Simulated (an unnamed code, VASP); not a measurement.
## CaF2 (Fluorite) in two plane-wave programs

One calculation is typed for both programs; each brings its own data sets and cutoff. How far apart do they land? The cell is taken from a series of VASP runs on this material, whose earlier steps may have relaxed, scaled or displaced it; both programs get it as it stands.

Main program and level: unnamed code; plane waves, with VASP 6.6.1 beside it; zone-centre phonons at PBE and relaxation of cell and atoms at r2SCAN with rVV10.

## (1) The starting structure

It takes space group Fm-3m (No. 225, cubic). The conventional cell has a = 5.514 Å, b = 5.514 Å, c = 5.514 Å, α = 90.00°, β = 90.00°, γ = 90.00°. Nearest to Ca lie 8 F at 2.39 Å. Nearest to F lie 4 Ca at 2.39 Å. Farther neighbours and most contacts between anions are not listed.

As a file:

```cif
data_structure
_symmetry_space_group_name_H-M 'P 1'
_symmetry_Int_Tables_number 1
_cell_length_a 3.8989
_cell_length_b 3.8989
_cell_length_c 3.8989
_cell_angle_alpha 60.000
_cell_angle_beta 60.000
_cell_angle_gamma 60.000
_cell_volume 41.91
loop_
_atom_site_label
_atom_site_type_symbol
_atom_site_fract_x
_atom_site_fract_y
_atom_site_fract_z
_atom_site_occupancy
Ca1 Ca 0.00000 0.00000 0.00000 1
F2 F 0.75000 0.75000 0.75000 1
F3 F 0.25000 0.25000 0.25000 1
```

## (2) the unnamed code: zone-centre phonons, PBE

The unnamed code runs on its default PAW (the set named soft_2) files.

Second derivatives magnify differences that forces hide, and they need a tight electronic threshold.

input.yaml

```yaml
crystal:
  lattice:
    - [0.0, 2.7569226187, 2.7569226187]
    - [2.7569226187, 0.0, 2.7569226187]
    - [2.7569226187, 2.7569226187, 0.0]
  atoms:
    - { symbol: Ca, position: [0.0, 0.0, 0.0] }
    - { symbol: F, position: [0.75, 0.75, 0.75] }
    - { symbol: F, position: [0.25, 0.25, 0.25] }
hamiltonian:
  xc: pbe
  pseudopotentials: { kind: paw }
kpoints:
  mp_grid: { grid: [10, 10, 10] }
scf:
  occupations: { method: fixed }
phonons:
  method: dfpt
  qpoints: [[0, 0, 0]]
  dielectric: true
  rigid_motions: translations
```

The run is started by

```console
> dft run input.yaml --threads 4 --pin off --max-ram 9216MiB --backend cpu --events-out ev --progress --plain --runs-dir out
```

Numbers of over 12 decimals in the logs are rounded to 6 here.

Output:

```text
Engine: dft, aarch64-unknown-linux-gnu
Pseudopotentials: kind: paw
Pseudopotential: Ca, paw, valence charge 10, recommended cutoff 420 eV (normal), Ca.paw
Pseudopotential: F, paw, valence charge 7, recommended cutoff 420 eV (normal), F.paw
Functional definition: PBE
  parameter kappa = 0.804
  parameter beta = 0.066725
  exchange = pbe_x(kappa = kappa, mu = beta*pi^2/3)
  correlation = pbe_c(beta = beta)
Crystal: 3 atoms, lattice volume = 41.909 Å³
Basis set: ecut = 420 eV, 869 PW (Γ), exchange–correlation on 54×54×54 points (8 copies of the dense FFT grid, shifted against one another)
Bands: 16, of which v1, the nominal top of the filled ones, is band 12 counted from 1 (11 counted from 0)
Symmetry: 48 space group operations
k-points: 171 of 1000 (irreducible under 4 space group operations, time reversal used)
Non-local potential: Ca, projectors of the file, l = 0: 3, l = 1: 2, l = 2: 2
Non-local potential: F, projectors of the file, l = 0: 2, l = 1: 2, l = 2: 1
PAW form: soft (Blöchl's): semilocal exchange-correlation on the pseudo side does not see the compensation charge
PAW one-centre angular grid: Ca, 110 points (default); XC on 64 Gauss nodes
PAW one-centre angular grid: F, 110 points (default); XC on 64 Gauss nodes
Initial density: superposition of atomic densities (neutral atoms: chi_scale 0, normalization atom), corrected by the library's trained network
Initial wavefunctions: pseudopotential atomic-orbital guess
Functional: x = pbe(κ = 0.804, μ = 0.219515), c = pbe(β = 0.066725)
SCF iter   1: F=—  HF=-3439.810474 eV  |F-HF|=—  |Δ(HF+E_count)|=         —  Δρ=7.09e-4  dr2=1.15e-4  ethr=1.77e-3  ⟨swp⟩=4.6  Hψ=13887  notcnv=0  defer=166
preconditioner: auto → none  [insulator: Δε(μ)=7.134 eV  Ē_g=18.276 eV  n_scr=14 (ndim 8)  ℏωp=26.9 eV  f_vac=0.127  ε∞_Penn≈3.2]
SCF iter   2: F=—  HF=-3439.810771 eV  |F-HF|=—  |Δ(HF+E_count)|=   2.96e-4  Δρ=9.84e-4  dr2=3.02e-4  ethr=4.80e-7  ⟨swp⟩=2.5  Hψ=6723  notcnv=0  defer=335
SCF iter   3: F=—  HF=-3439.810724 eV  |F-HF|=—  |Δ(HF+E_count)|=   4.67e-5  Δρ=3.92e-4  dr2=5.27e-5  ethr=4.80e-7  ⟨swp⟩=2.0  Hψ=3899  notcnv=0  defer=263
SCF iter   4: F=—  HF=-3439.810759 eV  |F-HF|=—  |Δ(HF+E_count)|=   3.51e-5  Δρ=4.70e-5  dr2=2.97e-7  ethr=2.19e-7  ⟨swp⟩=2.1  Hψ=4235  notcnv=0  defer=317
SCF iter   5: F=—  HF=-3439.810763 eV  |F-HF|=—  |Δ(HF+E_count)|=   3.78e-6  Δρ=3.02e-5  dr2=3.04e-7  ethr=1.24e-9  ⟨swp⟩=2.0  Hψ=4788  notcnv=0  defer=1
SCF iter   6: F=—  HF=-3439.810763 eV  |F-HF|=—  |Δ(HF+E_count)|=   3.77e-8  Δρ=2.00e-5  dr2=1.39e-7  ethr=1.24e-9  ⟨swp⟩=1.0  Hψ=2736  notcnv=0  defer=1
SCF iter   7: F=—  HF=-3439.810763 eV  |F-HF|=—  |Δ(HF+E_count)|=   3.00e-8  Δρ=9.58e-6  dr2=3.48e-8  ethr=5.79e-10  ⟨swp⟩=2.1  Hψ=3496  notcnv=0  defer=1
SCF iter   8: F=—  HF=-3439.810763 eV  |F-HF|=—  |Δ(HF+E_count)|=   8.76e-9  Δρ=4.45e-6  dr2=7.70e-9  ethr=1.45e-10  ⟨swp⟩=2.2  Hψ=3576  notcnv=0  defer=1
SCF iter   9: F=—  HF=-3439.810763 eV  |F-HF|=—  |Δ(HF+E_count)|=   2.21e-9  Δρ=1.54e-6  dr2=9.37e-10  ethr=3.21e-11  ⟨swp⟩=2.5  Hψ=3768  notcnv=0  defer=1
SCF iter  10: F=-3439.810763 eV  HF=-3439.810763 eV  |F-HF|=2.73e-12  |Δ(HF+E_count)|=  3.07e-10  Δρ=5.67e-8  dr2=1.08e-12  ethr=1.00e-12  ⟨swp⟩=6.2  Hψ=18039  notcnv=0
SCF 1 converged in 10 iterations: F = -3439.810763 eV  dr2 = 1.08e-12
  greatest PAW one-centre occupation: 0.995 electrons in one spin orbital (limit 2), on the Ca atom at site 0 (counted from 0), in its partial waves of l = 0
NSCF: frozen V_eff on 2 k-points
DFPT response loops at Γ: preconditioner auto → none (the input reference at scf.mixing.eps_inf says where Resta's filter doesn't serve); β = 0.50; Broyden in place of MSR1
SCF converged after 10 iterations
Free energy (F): -3439.810763 eV
Harris-Foulkes:  -3439.810763 eV  (|F-HF|=2.73e-12)
Internal energy: -3439.810763 eV  (E = F + TS)
E sigma→0 (E₀):  -3439.810763 eV
Fermi energy:    3.057966 eV
--- Per-component energies (eV) ---
  E_band       = -193.353014
  E_kinetic    = 693.013026
  E_local      = -1811.684883  (includes V_loc(G=0)·N_el)
  E_nonlocal   = 209.998070
  E_hartree    = 645.145625
  E_xc         = -298.805285
  E_vxc        = -378.268479  (∫ρ·V_xc dr)
  E_paw        = -1259.449375  (= ΣΔE_a)
  E_vpaw       = -196.706051  (= ΣTr[D̂ρ^β])
  E_aug_tail   = 0.004082  (compensation charges beyond the density's cutoff)
  E_ewald      = -1618.032023
  E_smearing   = -0.000000  (= −TS)
  E_closure    = -0.000000  (closes the sum)
  Σ components = -3439.810763   (vs F -3439.810763, Δ=0.00e0)
--- Band table (eV; the first three rows and the last of 171) ---
  k-point 0: bands = [... 8 lower, 1.0408, 2.8065, 2.8065, 2.8065, 10.1909, 12.1155, 12.1155, 14.0596]
  k-point 1: bands = [... 8 lower, 1.1184, 2.6916, 2.7625, 2.7625, 10.4488, 12.1349, 12.1349, 13.9642]
  k-point 2: bands = [... 8 lower, 1.3184, 2.4190, 2.6423, 2.6423, 11.0996, 12.1855, 12.1855, 13.7665]
  k-point 170: bands = [... 8 lower, 2.0037, 2.0620, 2.7728, 2.9021, 11.4507, 12.6243, 12.8085, 12.8915]
--- Phonons (Γ-DFPT): 2 representative perturbations + reference, on 171 of 1000 k-points (Σ response iterations 8) ---
  k mesh reduced under 4 symmetry operations, with k and −k counted as one. Each operation leaves every solved perturbation unchanged. A smaller set is not considered because the run solves the response to a homogeneous field
  ASR residual: 1.072e-4 → 0.000e0 eV/Å²; symmetrization residual: 1.231e-6 eV/Å²
  ASR residual per site (eV/Å²): 1.07e-4 7.84e-6 7.84e-6
  Γ frequencies (cm⁻¹): 0.00 0.00 0.00 227.25 227.25 227.25 305.01 305.01 305.01
  ε∞ (high-frequency dielectric tensor):
        2.263429     0.000000     0.000000
        0.000000     2.263429     0.000000
       -0.000000     0.000000     2.263429
  ε⁰ (static dielectric tensor: ions relaxed, cell fixed):
        8.780844    -0.000000    -0.000000
       -0.000000     8.780844     0.000000
       -0.000000     0.000000     8.780844
  ε⁰ − ε∞ (ionic part):
        6.517415    -0.000000    -0.000000
       -0.000000     6.517415     0.000000
       -0.000000     0.000000     6.517415
  softest optical mode at Γ: 227.25 cm⁻¹; the repairs (sum rule, projections) moved no ω² at Γ by more than (0.94 cm⁻¹)²
  Born effective charges Z* (e; rows j = field, columns β = displacement):
    site 0:
         2.36461   -0.00000   -0.00000
         0.00000    2.36461   -0.00000
         0.00000    0.00000    2.36461
    site 1:
        -1.18231    0.00000    0.00000
         0.00000   -1.18231    0.00000
         0.00000   -0.00000   -1.18231
    site 2:
        -1.18231   -0.00000    0.00000
         0.00000   -1.18231    0.00000
         0.00000   -0.00000   -1.18231
  Z* charge neutrality: 5.359e-5 e pre-enforcement
  k-mesh period / interband length: 39.0 Å / 0.86 Å = 45.31 at k = (0.0000, 0.0000, 0.0000), direct gap 7.384 eV — 14 or more, which is no proof of convergence
  optical modes at Γ without the LO–TO term, one row a degenerate level:
      ω (cm⁻¹)  modes    IR ((D/Å)²/amu)
        227.25      3            19.8409
        305.01      3             0.0000
  optical modes at Γ + LO–TO along q̂ = [1.0000, 0.0000, 0.0000]:
      ω (cm⁻¹)  modes    IR ((D/Å)²/amu)
        227.25      2            13.2273
        305.01      3             0.0000
        447.60      1             6.6136
  optical modes at Γ + LO–TO along q̂ = [0.0000, 1.0000, 0.0000]:
      ω (cm⁻¹)  modes    IR ((D/Å)²/amu)
        227.25      2            13.2273
        305.01      3             0.0000
        447.60      1             6.6136
  optical modes at Γ + LO–TO along q̂ = [0.0000, 0.0000, 1.0000]:
      ω (cm⁻¹)  modes    IR ((D/Å)²/amu)
        227.25      2            13.2273
        305.01      3             0.0000
        447.60      1             6.6136
--- Phonons (arbitrary-q DFPT): 1 explicit q-point ---
  q = [0, 0, 0] (of the zone-centre solve; hermiticity 5.55e-7, symmetrization 1.73e-8): -0.00 -0.00 -0.00 227.25 227.25 227.25 305.01 305.01 305.01
  sum rule: each row above includes the acoustic sum rule's correction from the zone centre's row sums; it moved no ω² by more than (0.85 cm⁻¹)²
```

Wall time 16 s (4 threads of Arm Neoverse V2, shared host); peak memory 0.68 GiB; 60 s of CPU time.

Reading the cycles: dr2 is the Hartree energy of the density residual (eV), the measure of convergence; HF is the Harris–Foulkes estimate of the energy, which meets the free energy F at convergence.

[end of part 1 of 3]

[Lines on the potential files, build, host, timing and source positions are cut from VASP's logs without a mark.]

[Logs are printed without paths, hosts, clocks, repeated set-up lines and the standing remarks that a program may print on its own settings, such as how far it seeks lower states.]

[Hosts, paths, dates, database ids (printed as entryN), source tags and the programs' standing remarks are cut or masked in the printed files.]
